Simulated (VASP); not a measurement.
# Rb2LiIrF6 (Fm-3m) in VASP: single point with PBEsol+D3(BJ)

Aim: the single point of Rb2LiIrF6 with PBEsol+D3(BJ).

Everything below comes from runs of VASP 6.6.1. Logs are shortened: lines on timing, memory, paths and dates and some standing lists are left out, and cuts for length are marked.

## (1) The structure

Symmetry: Fm-3m, No. 225, cubic system. Conventional cell: a = 8.420 Å, b = 8.420 Å, c = 8.420 Å, α = 90.00°, β = 90.00°, γ = 90.00°. Rb (site symmetry -43m) is surrounded by 12 F at 2.98 Å. Li (site symmetry m-3m) is surrounded by 6 F at 2.16 Å. Around Ir (site symmetry m-3m) lie 6 F at 2.05 Å. F (site symmetry 4mm) has 1 Ir at 2.05 Å and 1 Li at 2.16 Å as nearest neighbours.

The cell comes from a database or a generator and needn't be the stable form of this composition.

## (2) Single point, PBEsol+D3(BJ)

Input file INCAR:

```
SYSTEM = Rb2LiIrF6
  PREC = Accurate
  ENCUT = 520
  EDIFF = 1E-7
  ISMEAR = 1
  SIGMA = 0.05
  LREAL = .False.
  LASPH = .True.
  NELM = 100
  ALGO = Normal
  ISIF = 2
  LWAVE = .False.
  LCHARG = .False.
  GGA = PS
  IVDW = 12
  NBANDS = 47
```

Input file KPOINTS:

```
regular mesh
0
Gamma
  4 4 4
  0 0 0
```

Input file POSCAR:

```
Rb2LiIrF6
1.0
    0.0000000000      4.2102490000      4.2102490000
    4.2102490000      0.0000000000      4.2102490000
    4.2102490000      4.2102490000      0.0000000000
Rb Li Ir F
2 1 1 6
Direct
    0.2500000000      0.2500000000      0.2500000000
    0.7500000000      0.7500000000      0.7500000000
    0.5000000000      0.5000000000      0.5000000000
    0.0000000000      0.0000000000      0.0000000000
    0.2435630000      0.2435630000      0.7564370000
    0.2435630000      0.7564370000      0.7564370000
    0.7564370000      0.7564370000      0.2435630000
    0.2435630000      0.7564370000      0.2435630000
    0.7564370000      0.2435630000      0.7564370000
    0.7564370000      0.2435630000      0.2435630000
```

Potentials or basis: VASP PAW PBE potentials, release 64 (Rb_sv, Li_sv, Ir, F).

Launch:

```console
$ cat potpaw_PBE.64/Rb_sv/POTCAR potpaw_PBE.64/Li_sv/POTCAR potpaw_PBE.64/Ir/POTCAR potpaw_PBE.64/F/POTCAR > POTCAR
$ mpirun -np 1 vasp_std > vasp.out
```

OUTCAR:

```text
SYSTEM = Rb2LiIrF6
   PREC = Accurate
   ENCUT = 520
   EDIFF = 1E-7
   ISMEAR = 1
   LREAL = .False.
   LASPH = .True.
   NELM = 100
   ISIF = 2
   GGA = PS
   IVDW = 12
 IVDW          = 12

 ion  position               nearest neighbor table
   1  0.250  0.250  0.250-   9 2.98  10 2.98   6 2.98   8 2.98   6 2.98   9 2.98   8 2.98  10 2.98
                             7 2.98   5 2.98   5 2.98   7 2.98   4 3.65   4 3.65   4 3.65   3 3.65
   2  0.750  0.750  0.750-   6 2.98   9 2.98   8 2.98  10 2.98   9 2.98  10 2.98   6 2.98   8 2.98
                             7 2.98   5 2.98   5 2.98   7 2.98   3 3.65   3 3.65   4 3.65   3 3.65
   3  0.500  0.500  0.500-   5 2.16   6 2.16   7 2.16   8 2.16   9 2.16  10 2.16   1 3.65   1 3.65
                             1 3.65   2 3.65   2 3.65   2 3.65   2 3.65   1 3.65
   4  0.000  0.000  0.000-   5 2.05   6 2.05   7 2.05   8 2.05   9 2.05  10 2.05   2 3.65   2 3.65
                             2 3.65   1 3.65   1 3.65   1 3.65   2 3.65   1 3.65
   5  0.244  0.244  0.756-   4 2.05   3 2.16   1 2.98   2 2.98   2 2.98   1 2.98
   6  0.244  0.756  0.756-   4 2.05   3 2.16   2 2.98   2 2.98   1 2.98   1 2.98
   7  0.756  0.756  0.244-   4 2.05   3 2.16   2 2.98   2 2.98   1 2.98   1 2.98
   8  0.244  0.756  0.244-   4 2.05   3 2.16   1 2.98   2 2.98   2 2.98   1 2.98
   9  0.756  0.244  0.756-   4 2.05   3 2.16   2 2.98   2 2.98   1 2.98   1 2.98
  10  0.756  0.244  0.244-   4 2.05   3 2.16   1 2.98   2 2.98   2 2.98   1 2.98

  LATTYP: Found a face centered cubic cell.
 ALAT       =     8.4204980000

  Lattice vectors:

 A1 = (   0.0000000000,   4.2102490000,   4.2102490000)
 A2 = (   4.2102490000,   0.0000000000,   4.2102490000)
 A3 = (   4.2102490000,   4.2102490000,   0.0000000000)

Analysis of symmetry for initial positions (statically):
=====================================================================
 Subroutine PRICEL returns:
 Original cell was already a primitive cell.

 Routine SETGRP: Setting up the symmetry group for a
 face centered cubic supercell.

 Subroutine GETGRP returns: Found 48 space group operations
 (whereof 48 operations were pure point group operations)
 out of a pool of 48 trial point group operations.

The static configuration has the point symmetry O_h .

Analysis of symmetry for dynamics (positions and initial velocities):
=====================================================================
 Subroutine PRICEL returns:
 Original cell was already a primitive cell.

 Routine SETGRP: Setting up the symmetry group for a
 face centered cubic supercell.

 Subroutine GETGRP returns: Found 48 space group operations
 (whereof 48 operations were pure point group operations)
 out of a pool of 48 trial point group operations.

The dynamic configuration has the point symmetry O_h .

 Subroutine INISYM returns: Found 48 space group operations
 (whereof 48 operations are pure point group operations),
 and found     1 'primitive' translations

----------------------------------------------------------------------------------------

                                     Primitive cell

  volume of cell :     149.2634

  direct lattice vectors                    reciprocal lattice vectors
     0.000000000  4.210249000  4.210249000    -0.118757822  0.118757822  0.118757822
     4.210249000  0.000000000  4.210249000     0.118757822 -0.118757822  0.118757822
     4.210249000  4.210249000  0.000000000     0.118757822  0.118757822 -0.118757822

  length of vectors
     5.954191237  5.954191237  5.954191237     0.205694581  0.205694581  0.205694581

  position of ions in fractional coordinates (direct lattice)
     0.250000000  0.250000000  0.250000000
     0.750000000  0.750000000  0.750000000
     0.500000000  0.500000000  0.500000000
     0.000000000  0.000000000  0.000000000
     0.243563000  0.243563000  0.756437000
     0.243563000  0.756437000  0.756437000
     0.756437000  0.756437000  0.243563000
     0.243563000  0.756437000  0.243563000
     0.756437000  0.243563000  0.756437000
     0.756437000  0.243563000  0.243563000

  ion indices of the primitive-cell ions
   primitive index   ion index
                 1           1
                 2           2
                 3           3
                 4           4
                 5           5
                 6           6
                 7           7
                 8           8
                 9           9
                10          10

----------------------------------------------------------------------------------------

 KPOINTS: regular mesh

Automatic generation of k-mesh.
 Grid dimensions read from file:
 generate k-points for:    4    4    4

 Generating k-lattice:

  Cartesian coordinates                     Fractional coordinates (reciprocal lattice)
    -0.029689455  0.029689455  0.029689455     0.250000000  0.000000000  0.000000000
     0.029689455 -0.029689455  0.029689455     0.000000000  0.250000000  0.000000000
     0.029689455  0.029689455 -0.029689455     0.000000000  0.000000000  0.250000000

  Length of vectors
     0.051423645  0.051423645  0.051423645

  Shift w.r.t. Gamma in fractional coordinates (k-lattice)
     0.000000000  0.000000000  0.000000000

 Subroutine IBZKPT returns following result:
 ===========================================

 Found      8 irreducible k-points:

 Following reciprocal coordinates:
            Coordinates               Weight
  0.000000  0.000000  0.000000      1.000000
  0.250000  0.000000  0.000000      8.000000
  0.500000  0.000000  0.000000      4.000000
  0.250000  0.250000  0.000000      6.000000
  0.500000  0.250000  0.000000     24.000000
 -0.250000  0.250000  0.000000     12.000000
  0.500000  0.500000  0.000000      3.000000
 -0.250000  0.500000  0.250000      6.000000
   k-points           NKPTS =      8   k-points in BZ     NKDIM =      8   number of bands    NBANDS=     47
   number of dos      NEDOS =    301   number of ions     NIONS =     10
   total plane-waves  NPLWV = 110592
   dimension x,y,z NGX =    48 NGY =   48 NGZ =   48
   dimension x,y,z NGXF=    96 NGYF=   96 NGZF=   96
   ions per type =               2   1   1   6
   NGX,Y,Z   is equivalent  to a cutoff of  13.40, 13.40, 13.40 a.u.
   NGXF,Y,Z  is equivalent  to a cutoff of  26.80, 26.80, 26.80 a.u.
 SYSTEM =  Rb2LiIrF6
   PREC   = accura    normal or accurate (medium, high low for compatibility)
   ISTART =      0    job   : 0-new  1-cont  2-samecut
   ICHARG =      2    charge: 1-file 2-atom 10-const
   ISPIN  =      1    spin polarized calculation?
   LNONCOLLINEAR =      F non collinear calculations
   LSORBIT =      F    spin-orbit coupling
   LASPH  =      T    aspherical Exc in radial PAW
   ENCUT  =  520.0 eV  38.22 Ry    6.18 a.u.  11.07 11.07 11.07*2*pi/ulx,y,z
   NELM   =    100;   NELMIN=  2; NELMDL= -5     # of ELM steps
   EDIFF  = 0.1E-06   stopping-criterion for ELM
   LREAL  =      F    real-space projection
   EDIFFG = 0.1E-05   stopping-criterion for IOM
   NSW    =      0    number of steps for IOM
   IBRION =     -1    ionic relax: 0-MD 1-quasi-New 2-CG
   NFREE  =      0    steps in history (QN), initial steepest desc. (CG)
   ISIF   =      2    stress and relaxation
   ISYM   =      2    0-nonsym 1-usesym 2-fastsym
   POTIM  = 0.5000    time-step for ionic-motion
   TEBEG  =    0.0;   TEEND  =   0.0 temperature during run
   PSTRESS=    0.0 pullay stress
   NELECT =      72.0000    total number of electrons
   NUPDOWN=      -1.0000    fix difference up-down
   EMIN   =  10.00;   EMAX   =-10.00  energy-range for DOS
   EFERMI =   0.00;   METHOD = LEGACY
   ISMEAR =     1;   SIGMA  =   0.05  broadening in eV -4-tet -1-fermi 0-gaus
   EFERMI_NEDOS =   21; number of points for ismear=-14 and -15
   IALGO  =     38    algorithm
   IMIX   =      4    mixing-type and parameters
     AMIX     =   0.40;   BMIX     =  1.00
     AMIX_MAG =   1.60;   BMIX_MAG =  1.00
  volume/ion in A,a.u.               =      14.93       100.73
  Fermi-wavevector in a.u.,A,eV,Ry     =   1.283910  2.426238 22.428179  1.648425
  Thomas-Fermi vector in A             =   2.416135
   LORBIT       =      0    0 simple, 1 ext, 2 COOP (PROOUT), +10 PAW based schemes
   GGA     = PS    functional components
   LHFCALC =     F    Hartree Fock is set to
   AEXX    =    0.0000 exact exchange contribution
   IVDW    =    12    specifies the selected vdW correction
   LEPSILON=     F    determine dielectric tensor
   LRPA    =     F    only Hartree local field effects (RPA)
 non-spin polarized calculation
 Methfessel and Paxton  Order N= 1 SIGMA  =   0.05
  energy-cutoff  :      520.00
  volume of cell :      149.26
 maximum number of plane-waves:      4044
 NGX is ok and might be reduce to    48
   NGX = 23   NGY = 23   NGZ = 23

 number of electron      71.9999986 magnetization

 Free energy of the ion-electron system (eV)
  ---------------------------------------------------
  ext. energy  EPLUGINS =         0.00000000
  ---------------------------------------------------
  free energy    TOTEN  =       -48.41274718 eV

  energy without entropy =      -48.41491264  energy(sigma->0) =      -48.41346900

 E-fermi :   1.1296     XC(G=0):  -9.6439

 val. band max:        1.0977572887   @ k =   0.5000   0.5000   0.0000
 cond. band min:       3.0731434562   @ k =   0.5000   0.5000   0.0000
 fundamental gap:      1.9753861676
 Fermi energy:         1.1295547825

 k-point     1 :       0.0000    0.0000    0.0000
  band No.  band energies     occupation
      1     -43.3565      2.00000
      2     -24.1621      2.00000
      3     -24.0410      2.00000
      4     -21.9178      2.00000
      5     -21.6193      2.00000
      6     -21.6193      2.00000
[... 39 lines left out ...]
     46      10.7833      0.00000
     47      10.7833      0.00000
[... 348 lines left out ...]
     46      10.1843      0.00000
     47      10.5286      0.00000

------------------------ aborting loop because EDIFF is reached ----------------------------------------

 Edisp (eV)   -1.40720

 E8    (eV) :    -0.9473

  FORCE on cell =-STRESS in cart. coord.  units (eV):
  Direction    XX          YY          ZZ          XY          YZ          ZX
  --------------------------------------------------------------------------------------
  -------------------------------------------------------------------------------------
  Total      -5.12423    -5.12423    -5.12423     0.00000     0.00000     0.00000
  in kB     -55.00293   -55.00293   -55.00293     0.00000     0.00000     0.00000
  external pressure =      -55.00 kB  Pullay stress =        0.00 kB

 VOLUME and BASIS-vectors are now :
 -----------------------------------------------------------------------------
  energy-cutoff  :      520.00
  volume of cell :      149.26
      direct lattice vectors                 reciprocal lattice vectors
     0.000000000  4.210249000  4.210249000    -0.118757822  0.118757822  0.118757822
     4.210249000  0.000000000  4.210249000     0.118757822 -0.118757822  0.118757822
     4.210249000  4.210249000  0.000000000     0.118757822  0.118757822 -0.118757822

 POSITION                                       TOTAL-FORCE (eV/Angst)
 -----------------------------------------------------------------------------------
      2.10512      2.10512      2.10512         0.000000      0.000000      0.000000
      6.31537      6.31537      6.31537         0.000000     -0.000000      0.000000
      4.21025      4.21025      4.21025         0.000000      0.000000      0.000000
      0.00000      0.00000      0.00000         0.000000      0.000000      0.000000
      4.21025      4.21025      2.05092         0.000000      0.000000     -0.312612
      6.36958      4.21025      4.21025         0.312612      0.000000      0.000000
      4.21025      4.21025      6.36958         0.000000      0.000000      0.312612
      4.21025      2.05092      4.21025         0.000000     -0.312612      0.000000
      4.21025      6.36958      4.21025         0.000000      0.312612      0.000000
      2.05092      4.21025      4.21025        -0.312612      0.000000      0.000000
 -----------------------------------------------------------------------------------
    total drift:                               -0.000000     -0.000000     -0.000000

  FREE ENERGIE OF THE ION-ELECTRON SYSTEM (eV)
  ---------------------------------------------------
  free  energy   TOTEN  =       -49.8199448350 eV

  energy  without entropy=      -49.8221102976  energy(sigma->0) =      -49.82066666
```

It took 4 min on 1 thread of AMD EPYC 7R13 (Zen 3), shared host; peak memory 0.32 GiB.

What came out:

- Free energy: -49.8199 eV
- Largest force: 0.313 eV/Å
- Band gap on the k mesh: 1.98 eV, direct
- Dispersion energy per atom: -0.141 eV

Forces in eV/Å, atoms in the order of the input:
```
Rb   0.000  0.000  0.000
Rb   0.000  0.000  0.000
Li   0.000  0.000  0.000
Ir   0.000  0.000  0.000
F    0.000  0.000 -0.313
F    0.313  0.000  0.000
F    0.000  0.000  0.313
F    0.000 -0.313  0.000
F    0.000  0.313  0.000
F   -0.313  0.000  0.000
```

Caveat: the cutoff is under 1.25 times the usual one of these potentials, so pressure, stress and relaxed cells hold a basis-set (Pulay) error; the PAW data sets were made with another functional, which shifts forces and pressure a little; spin-orbit coupling is left out, which moves the levels of the heavy elements.
